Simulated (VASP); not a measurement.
# MoOs (P-6m2) in VASP: notebook, part 3 of 3

VASP 6.6.1. Earlier steps stand in the parts before.

## (5) Single point, PBEsol

This run uses another cell than the first one, of 14.50 Å³/atom.

INCAR reads:

```
PREC     = Accurate       # precision mode
ENCUT    = 600            # plane-wave cutoff, eV
EDIFF    = 1E-6           # SCF threshold, eV
ISMEAR   = 1              # smearing method
SIGMA    = 0.15           # smearing width, eV
LREAL    = False          # projectors in reciprocal space
LASPH    = True           # aspherical terms in the spheres
NELM     = 120            # most SCF steps
ALGO     = Normal         # electronic algorithm
ISIF     = 2              # what is computed and relaxed
LWAVE    = False          # write WAVECAR
LCHARG   = False          # write CHGCAR
GGA      = PS             # functional
NBANDS   = 18             # bands
GGA_COMPAT= False
```

KPOINTS reads:

```
Automatic mesh
0
Gamma
  12 12 7
```

POSCAR reads:

```
MoOs
1.0
    2.7441600940      0.0000000000      0.0000000000
   -1.3720800470      2.3765119952      0.0000000000
    0.0000000000      0.0000000000      4.4461413843
Mo Os
1 1
Direct
    0.6666666667      0.3333333333      0.5000000000
    0.3333333333      0.6666666667      0.0000000000
```

Potentials or basis: VASP PAW PBE potentials, release 64 (Mo_sv, Os).

Run with:

```sh
$ cat potpaw_PBE.64/Mo_sv/POTCAR potpaw_PBE.64/Os/POTCAR > POTCAR
$ mpirun -np 1 vasp_std > vasp.out
```

OUTCAR:

```text
PREC = Accurate
   ENCUT = 600
   EDIFF = 1E-6
   ISMEAR = 1
   LREAL = False
   LASPH = True
   NELM = 120
   ISIF = 2
   GGA = PS

 ion  position               nearest neighbor table
   1  0.667  0.333  0.500-   2 2.73   2 2.73   2 2.73   2 2.73   2 2.73   2 2.73
   2  0.333  0.667  0.000-   1 2.73   1 2.73   1 2.73   1 2.73   1 2.73   1 2.73

  LATTYP: Found a hexagonal cell.
 ALAT       =     2.7441600940
 C/A-ratio  =     1.6202193866

  Lattice vectors:

 A1 = (   2.7441600940,   0.0000000000,   0.0000000000)
 A2 = (  -1.3720800470,   2.3765119952,   0.0000000000)
 A3 = (   0.0000000000,   0.0000000000,   4.4461413843)

Analysis of symmetry for initial positions (statically):
=====================================================================
 Subroutine PRICEL returns:
 Original cell was already a primitive cell.

 Routine SETGRP: Setting up the symmetry group for a
 hexagonal supercell.

 Subroutine GETGRP returns: Found 12 space group operations
 (whereof 12 operations were pure point group operations)
 out of a pool of 24 trial point group operations.

The static configuration has the point symmetry D_3h.

Analysis of symmetry for dynamics (positions and initial velocities):
=====================================================================
 Subroutine PRICEL returns:
 Original cell was already a primitive cell.

 Routine SETGRP: Setting up the symmetry group for a
 hexagonal supercell.

 Subroutine GETGRP returns: Found 12 space group operations
 (whereof 12 operations were pure point group operations)
 out of a pool of 24 trial point group operations.

The dynamic configuration has the point symmetry D_3h.

 Subroutine INISYM returns: Found 12 space group operations
 (whereof 12 operations are pure point group operations),
 and found     1 'primitive' translations

[... 108 lines left out ...]
   EFERMI =   0.00;   METHOD = LEGACY
   ISMEAR =     1;   SIGMA  =   0.15  broadening in eV -4-tet -1-fermi 0-gaus
   EFERMI_NEDOS =   21; number of points for ismear=-14 and -15
   IALGO  =     38    algorithm
   IMIX   =      4    mixing-type and parameters
     AMIX     =   0.40;   BMIX     =  1.00
     AMIX_MAG =   1.60;   BMIX_MAG =  1.00
  volume/ion in A,a.u.               =      14.50        97.84
  Fermi-wavevector in a.u.,A,eV,Ry     =   1.493155  2.821653 30.334340  2.229511
  Thomas-Fermi vector in A             =   2.605591
   LORBIT       =      0    0 simple, 1 ext, 2 COOP (PROOUT), +10 PAW based schemes
   GGA     = PS    functional components
   LHFCALC =     F    Hartree Fock is set to
   AEXX    =    0.0000 exact exchange contribution
   IVDW    =     0    specifies the selected vdW correction
   LEPSILON=     F    determine dielectric tensor
   LRPA    =     F    only Hartree local field effects (RPA)
 non-spin polarized calculation
 Methfessel and Paxton  Order N= 1 SIGMA  =   0.15
  energy-cutoff  :      600.00
  volume of cell :       29.00
 maximum number of plane-waves:       996
 NGX is ok and might be reduce to    24
   NGX = 11   NGY = 11   NGZ = 17

 number of electron      21.9999999 magnetization

 Free energy of the ion-electron system (eV)
  ---------------------------------------------------
  ext. energy  EPLUGINS =         0.00000000
  ---------------------------------------------------
  free energy    TOTEN  =       -23.88231166 eV

  energy without entropy =      -23.88234120  energy(sigma->0) =      -23.88232151

 E-fermi :  10.7735     XC(G=0): -13.9441

 val. band max:       10.7638212476   @ k =   0.3333   0.2500   0.2857
 cond. band min:      10.7915105104   @ k =   0.3333   0.2500   0.4286
 fundamental gap:      0.0276892628
 Fermi energy:        10.7735143527

 k-point     1 :       0.0000    0.0000    0.0000
  band No.  band energies     occupation
      1     -49.8303      2.00000
      2     -24.0310      2.00000
      3     -23.2054      2.00000
      4     -23.2054      2.00000
      5       1.7431      2.00000
      6       4.8959      2.00000
[... 481 lines left out ...]
      5       4.5569      2.00000
      6       5.7781      2.00000
[... 10 lines left out ...]
     17      21.8855      0.00000
     18      23.9623      0.00000

 [... further k-points ...]

------------------------ aborting loop because EDIFF is reached ----------------------------------------

  FORCE on cell =-STRESS in cart. coord.  units (eV):
  Direction    XX          YY          ZZ          XY          YZ          ZX
  --------------------------------------------------------------------------------------
  -------------------------------------------------------------------------------------
  Total        0.4462932      0.4462930      0.2828524      0.0000000      0.0000000      0.0000000
  in kB       24.6602852     24.6602778     15.6292365      0.0000000      0.0000000      0.0000000
  external PRESSURE =      21.6499332 kB  Pullay stress =       0.0000000 kB

 VOLUME and BASIS-vectors are now :
 -----------------------------------------------------------------------------
  energy-cutoff  :      600.00
  volume of cell :       29.00
      direct lattice vectors                 reciprocal lattice vectors
     2.744160094  0.000000000  0.000000000     0.364410226  0.210392374  0.000000000
    -1.372080047  2.376511995  0.000000000     0.000000000  0.420784748  0.000000000
     0.000000000  0.000000000  4.446141384     0.000000000  0.000000000  0.224914125

 POSITION                                       TOTAL-FORCE (eV/Angst)
 -----------------------------------------------------------------------------------
      1.37208      0.79217      2.22307        -0.000000      0.000000      0.000000
     -0.00000      1.58434      0.00000         0.000000      0.000000      0.000000
 -----------------------------------------------------------------------------------
    total drift:                               -0.000000      0.000001      0.000000

  FREE ENERGIE OF THE ION-ELECTRON SYSTEM (eV)
  ---------------------------------------------------
  free  energy   TOTEN  =       -23.8823116612 eV

  energy  without entropy=      -23.8823411961  energy(sigma->0) =      -23.88232151
```

OSZICAR:

```text
N       E                     dE             d eps       ncg     rms          rms(c)
DAV:   1     0.210267899436E+03    0.21027E+03   -0.14081E+04  2736   0.139E+03
DAV:   2    -0.191656651731E+02   -0.22943E+03   -0.22251E+03  2850   0.418E+02
DAV:   3    -0.253430973105E+02   -0.61774E+01   -0.60650E+01  3176   0.687E+01
DAV:   4    -0.253968076260E+02   -0.53710E-01   -0.53630E-01  3022   0.647E+00
DAV:   5    -0.253971494579E+02   -0.34183E-03   -0.34182E-03  3038   0.553E-01    0.237E+01
DAV:   6    -0.243153921472E+02    0.10818E+01   -0.39548E+00  4014   0.134E+01    0.917E+00
DAV:   7    -0.244881427935E+02   -0.17275E+00   -0.72976E+00  3402   0.147E+01    0.675E+00
DAV:   8    -0.238892882365E+02    0.59885E+00   -0.34859E+00  3650   0.937E+00    0.113E+00
DAV:   9    -0.238881149034E+02    0.11733E-02   -0.12291E-01  2926   0.216E+00    0.725E-01
DAV:  10    -0.238824237553E+02    0.56911E-02   -0.23947E-02  3218   0.886E-01    0.188E-01
DAV:  11    -0.238823295268E+02    0.94229E-04   -0.63050E-04  3070   0.183E-01    0.971E-02
DAV:  12    -0.238823159719E+02    0.13555E-04   -0.46697E-05  2988   0.654E-02    0.147E-02
DAV:  13    -0.238823121308E+02    0.38412E-05   -0.71814E-06  2952   0.205E-02    0.434E-03
DAV:  14    -0.238823116612E+02    0.46959E-06   -0.49353E-07  1602   0.445E-03
   1 F= -.23882312E+02 E0= -.23882322E+02  d E =0.295349E-04
```

stdout:

```text
POSCAR found type information on POSCAR MoOs
 POSCAR found :  2 types and       2 ions
 scaLAPACK will be used
 -----------------------------------------------------------------------------
|                                                                             |
|                                                                             |
|     You enforced a specific xc type in the INCAR file but a different       |
|     I HOPE YOU KNOW WHAT YOU ARE DOING!                                     |
|                                                                             |
 -----------------------------------------------------------------------------

 LDA part: xc-table for (Slater+PW92), standard interpolation
 POSCAR, INCAR and KPOINTS ok, starting setup
 FFT: planning ... GRIDC
 FFT: planning ... GRID_SOFT
 FFT: planning ... GRID
 WAVECAR not read
 entering main loop
```

Wall time 32 s (1 thread of Intel Xeon 8481C, shared host); peak memory 0.19 GiB.

What came out:

```
Free energy            : -23.8823 eV
Pressure               : 2.2 GPa
Band gap on the k mesh : zero (bands 11 and 12 overlap by 3.04 eV)
```

Levels at points of the mesh, in eV from the Fermi level:
```
           k point  band 7  band 8  band 9  band 10  band 11  band 12  band 13  band 14  band 15  band 16
(0.00, 0.00, 0.00)   -2.10   -2.10   -1.60    -0.37    -0.37    -0.12    -0.12     1.12     3.23     3.23
(0.50, 0.00, 0.00)   -5.02   -2.02   -1.33    -1.27    -0.59     2.85     4.01     4.73     5.66     7.14
```

Caveat: the PAW data sets were made with another functional, which shifts forces and pressure a little; spin-orbit coupling is left out, which moves the levels of the heavy elements.

## (6) Single point, PBEsol

This run uses another cell than the first one, of 14.20 Å³/atom.

INCAR reads:

```
ALGO = Normal
EDIFF = 1E-6
ENCUT = 600
GGA = PS
GGA_COMPAT = False
ISIF = 2
ISMEAR = 1
LASPH = True
LCHARG = True
LELF = True
LREAL = False
LVHAR = True
LWAVE = False
NBANDS = 18
NELM = 120
PREC = Accurate
SIGMA = 0.15
```

KPOINTS reads:

```
k-points
0
Gamma
  12 12 7
```

POSCAR reads:

```
MoOs
1.0
    2.7249695354      0.0000000000      0.0000000000
   -1.3624847677      2.3598924865      0.0000000000
    0.0000000000      0.0000000000      4.4150484692
Mo Os
1 1
Direct
    0.6666666667      0.3333333333      0.5000000000
    0.3333333333      0.6666666667      0.0000000000
```

Potentials or basis: VASP PAW PBE potentials, release 64 (Mo_sv, Os).

Run with:

```sh
$ cat potpaw_PBE.64/Mo_sv/POTCAR potpaw_PBE.64/Os/POTCAR > POTCAR
$ mpirun -np 1 vasp_std > vasp.out
```

Wall time 40 s (1 thread of Intel Xeon 8481C, shared host); peak memory 0.19 GiB.

The run converged. Its results:

- Free energy: -23.8591 eV
- Pressure: 10.1 GPa
- Band gap on the k mesh: zero (bands 11 and 12 overlap by 3.16 eV)

Stress tensor (GPa, compression positive):
```
10.29  0.00  0.00
 0.00 10.29  0.00
 0.00  0.00  9.62
```

Levels at points of the mesh, in eV from the Fermi level:
| k point | band 9 | band 10 | band 11 | band 12 | band 13 | band 14 |
| --- | --- | --- | --- | --- | --- | --- |
| (0.00, 0.00, 0.00) | -1.65 | -0.39 | -0.39 | -0.13 | -0.13 | 1.17 |
| (0.50, 0.00, 0.00) | -1.34 | -1.31 | -0.60 | 2.95 | 4.14 | 4.87 |

Caveat: the cell stands under pressure; the PAW data sets were made with another functional, which shifts forces and pressure a little; spin-orbit coupling is left out, which moves the levels of the heavy elements.

## (7) The runs side by side

```csv
cell,gap on the mesh (eV),pressure (GPa)
"a = 2.836, b = 2.836, c = 4.595 Å, angles 90.0, 90.0, 120.0°, 2 atoms",none,-26.1
"a = 2.818, b = 2.818, c = 4.566 Å, angles 90.0, 90.0, 120.0°, 2 atoms",none,-21.7
"a = 2.800, b = 2.800, c = 4.537 Å, angles 90.0, 90.0, 120.0°, 2 atoms",none,-16.8
"a = 2.744, b = 2.744, c = 4.446 Å, angles 90.0, 90.0, 120.0°, 2 atoms",none,2.2
"a = 2.725, b = 2.725, c = 4.415 Å, angles 90.0, 90.0, 120.0°, 2 atoms",none,10.1
```

Alike in all rows: task single point; level PBEsol; potentials or basis VASP PAW PBE potentials, release 64 (Mo_sv, Os); no spin polarisation; k mesh 12 × 12 × 7; cutoff (eV) 600; smearing methfessel-paxton 0.15 eV.

Caveats: the PAW data sets were made with another functional, which shifts forces and pressure a little; spin-orbit coupling is left out, which moves the levels of the heavy elements; the cell stands under tension (at least some runs); the cell stands under pressure (at least some runs).

Absolute energies hang on the potentials; compare differences alone.

The gap in the log of VASP goes by the Fermi energy; the results here count the filled bands.